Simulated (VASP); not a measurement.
# TiNCl: the relaxed cell at several levels, part 2 of 2

Which functional gives the lattice of TiNCl as experiment finds it, and is a dearer one worth its cost? The start is a cell from a database of measured crystal structures.

VASP 6.6.1, plane waves and PAW; the level of theory is named at each step.

So far. Step 4 (Relaxation with r2SCAN): It ends at 17.25 Å³/atom, +3.4 % from the start, with 0.03 GPa left. The conventional cell has a = 3.263, b = 3.937 and c = 8.053 Å. Step 5 (Relaxation with r2SCAN + rVV10): It ends at 16.62 Å³/atom, -0.4 % from the start, with -0.05 GPa left. The conventional cell has a = 3.257, b = 3.930 and c = 7.790 Å. Against plain r2SCAN, the dispersion term moves a by -0.2 %, b by -0.2 % and c by -3.3 %.

## 6. Relaxation with BLYP + D3(BJ)

This step: BLYP with D3(BJ); plane waves and PAW (Ti_sv, N, Cl) (VASP 6.6.1).

BLYP comes from molecular chemistry and underbinds dense solids. A dispersion term adds the long-range attraction that semilocal functionals lack. D3 with Becke-Johnson damping keeps a finite attraction at short range.

INCAR reads:

```
SYSTEM = TiNCl
PREC = Accurate
ENCUT = 560
EDIFF = 1E-06
NELM = 100
ISMEAR = -1
SIGMA = 0.05
LREAL = .FALSE.
ALGO = Normal
GGA = B5
ALDAX = 1
AGGAX = 1
AGGAC = 1
ALDAC = 0
IVDW = 12
VDW_S6 = 1
VDW_S8 = 2.6996
VDW_A1 = 0.4298
VDW_A2 = 4.2359
NBANDS = 30
LASPH = .TRUE.
LORBIT = 11
LWAVE = .FALSE.
LCHARG = .FALSE.
KPAR = 4
IBRION = 2
NSW = 60
ISIF = 3
EDIFFG = -0.01
```

POSCAR reads:

```
TiNCl
1.0
    3.2580000000      0.0000000000      0.0000000000
    0.0000000000      3.9370000000      0.0000000000
    0.0000000000      0.0000000000      7.8030000000
Ti N Cl
2 2 2
Direct
    0.0000000000      0.5000000000      0.1000000000
    0.5000000000      0.0000000000      0.9000000000
    0.5000000000      0.5000000000      0.9500000000
    0.0000000000      0.0000000000      0.0500000000
    0.5000000000      0.5000000000      0.3300000000
    0.0000000000      0.0000000000      0.6700000000
```

KPOINTS reads:

```
Automatic mesh
0
Gamma
7 6 3
0 0 0
```

Potentials, in the order of the species: Ti_sv, N and Cl (PBE family, release 64).

On the command line:

```bash
$ mpirun -np 4 vasp_std
```

The job ended after 6.8 min (4 MPI ranks of AMD EPYC 9R45, shared host; peak memory 1.1 GiB; 27 min of CPU time).

It ends at 16.09 Å³/atom, -3.5 % from the start, with -0.02 GPa left. The conventional cell has a = 3.264, b = 3.928 and c = 7.530 Å.

## 7. Relaxation with AM05

This step: AM05; plane waves and PAW (Ti_sv, N, Cl) (VASP 6.6.1).

AM05 is built from the electron gas and the surface model, and does well on lattice constants.

Changes to INCAR since step 6:

```diff
@@ -9,12 +9,3 @@
 ALGO = Normal
-GGA = B5
-ALDAX = 1
-AGGAX = 1
-AGGAC = 1
-ALDAC = 0
-IVDW = 12
-VDW_S6 = 1
-VDW_S8 = 2.6996
-VDW_A1 = 0.4298
-VDW_A2 = 4.2359
+GGA = AM
 NBANDS = 30
```

POSCAR is that of step 6.

KPOINTS is that of step 6.

On the command line:

```bash
$ mpirun -np 4 vasp_std
```

Run time: 3.4 min. Hardware: 4 MPI ranks; peak memory 1.1 GiB; 14 min of CPU time.

The bonds form layers, held to each other by dispersion, which AM05 lacks, so the spacing between them is unreliable. After so large a change of volume the plane waves of the start cell no longer fit, so the final stress carries a basis-set error.

It ends at 18.65 Å³/atom, +11.8 % from the start, with -0.05 GPa left. The conventional cell has a = 3.241, b = 3.928 and c = 8.793 Å.

## 8. Relaxation with optB88-vdW

This step: optB88-vdW; plane waves and PAW (Ti_sv, N, Cl) (VASP 6.6.1).

optB88-vdW pairs nonlocal correlation with a B88-type exchange refitted to the binding of molecular dimers.

Changes to INCAR since step 7:

```diff
@@ -9,5 +9,9 @@
 ALGO = Normal
-GGA = AM
+GGA = BO
+AGGAC = 0
+LUSE_VDW = .TRUE.
+PARAM1 = 0.1833333333
+PARAM2 = 0.22
+LASPH = .TRUE.
 NBANDS = 30
-LASPH = .TRUE.
 LORBIT = 11
```

POSCAR is that of step 7.

KPOINTS is that of step 7.

On the command line:

```bash
$ mpirun -np 4 vasp_std
```

Elapsed: 8.6 min, on 4 MPI ranks; peak memory 2.1 GiB.

It ends at 16.73 Å³/atom, +0.3 % from the start, with 0.01 GPa left. The conventional cell has a = 3.269, b = 3.948 and c = 7.778 Å.

## 9. The cells as a table

This step: relaxed cells at several levels; plane waves and PAW (VASP 6.6.1).

This step runs nothing: it gathers the runs above.

Lengths are those of the conventional cell; cost is the wall time of each run, as given at its step, times its ranks, without the set-up around it. Results by level, by row:

```
         level  volume (Å³/atom)  change from the start (%)  a (Å)  b (Å)  c (Å)  cost (core minutes)
           LDA             15.73                       -5.7  3.209  3.896  7.546                 15.1
        PBEsol             17.18                          3  3.235  3.926  8.116                 11.9
        r2SCAN             17.25                        3.4  3.263  3.937  8.053                 53.9
r2SCAN + rVV10             16.62                       -0.4  3.257   3.93   7.79                 72.5
 BLYP + D3(BJ)             16.09                       -3.5  3.264  3.928   7.53                 27.1
          AM05             18.65                       11.8  3.241  3.928  8.793                 13.7
    optB88-vdW             16.73                        0.3  3.269  3.948  7.778                 34.5
```

## 10. What came out

```
volume, LDA            : 15.73 Å³/atom
volume, PBEsol         : 17.18 Å³/atom
volume, r2SCAN         : 17.25 Å³/atom
volume, r2SCAN + rVV10 : 16.62 Å³/atom
volume, BLYP + D3(BJ)  : 16.09 Å³/atom
volume, AM05           : 18.65 Å³/atom
volume, optB88-vdW     : 16.73 Å³/atom
```

What this shows: For TiNCl the levels give volumes between 15.73 Å³/atom (LDA) and 18.65 Å³/atom (AM05), a spread of 18.6 %, while the cost of the finished runs spans a factor of 6.1. Within 1 % of experiment on every length: r2SCAN + rVV10 and optB88-vdW. The nearest, r2SCAN + rVV10, took 2.1 times the core time of optB88-vdW and lowers the largest miss from 0.41 to 0.19 %. Thermal and zero-point expansion, often some tenths of a per cent in length, bear on this order: with the measured lengths lowered by an assumed 0.4 % the nearest is still r2SCAN + rVV10. The costs hold the number of ionic steps as well as the price of the functional. Adding rVV10 to r2SCAN changes the volume by -3.6 % (a by -0.2 %, b by -0.2 % and c by -3.3 %). The bonds form layers, and the correction acts mostly on one axis: the spacing that dispersion holds. Within 0.02 Å all end in space group Pmmn; the runs can't lower the symmetry of the start. Each is a single relaxation on the plane waves of the start cell, so larger changes of volume carry a basis-set error that was not tested here.

Computed beside measured:

| quantity | measured | LDA | PBEsol | r2SCAN | r2SCAN + rVV10 | BLYP + D3(BJ) | AM05 | optB88-vdW |
| --- | --- | --- | --- | --- | --- | --- | --- | --- |
| lattice constant a (our axis b, matched by order of length) (Å) | 3.9373 | 3.896 (-1.0 %) | 3.926 (-0.3 %) | 3.937 (+0.0 %) | 3.930 (-0.2 %) | 3.928 (-0.2 %) | 3.928 (-0.2 %) | 3.948 (+0.3 %) |
| lattice constant b (our axis a, matched by order of length) (Å) | 3.2554 | 3.209 (-1.4 %) | 3.235 (-0.6 %) | 3.263 (+0.2 %) | 3.257 (+0.1 %) | 3.264 (+0.3 %) | 3.241 (-0.4 %) | 3.269 (+0.4 %) |
| lattice constant c (Å) | 7.7997 | 7.546 (-3.3 %) | 8.116 (+4.1 %) | 8.053 (+3.3 %) | 7.790 (-0.1 %) | 7.530 (-3.5 %) | 8.793 (+12.7 %) | 7.778 (-0.3 %) |

Measured values from arxiv:1908.10978 (2019).

**Verdict.** For the lattice constant a, of the levels listed nearest comes r2SCAN (+0.0 %, good agreement) and farthest LDA (-1.0 %, fair agreement). For the lattice constant b, of the levels listed nearest comes r2SCAN + rVV10 (+0.1 %, good agreement) and farthest LDA (-1.4 %, fair agreement). For the lattice constant c, of the levels listed nearest comes r2SCAN + rVV10 (-0.1 %, good agreement) and farthest AM05 (+12.7 %, a clear miss). The grades are ours: good and fair within 0.7 and 1.5 % for the lattice constant a, 0.7 and 1.5 % for the lattice constant b and 0.8 and 2 % for the lattice constant c. Zero-point motion and thermal expansion are not in the computed lattice constants.

[Lines on the potential files, build, host, timing and source positions are cut from VASP's logs without a mark.]

[Logs are printed without paths, hosts, clocks, repeated set-up lines and the standing remarks that a program may print on its own settings, such as how far it seeks lower states.]

[Hosts, paths, dates, database ids (printed as entryN), source tags and the programs' standing remarks are cut or masked in the printed files.]

[A measured line is paired with the nearest computed mode of its activity, which favours agreement.]

[In band tables of VASP the shares of atoms and orbitals are scaled to a sum of 1 inside the atoms' spheres.]
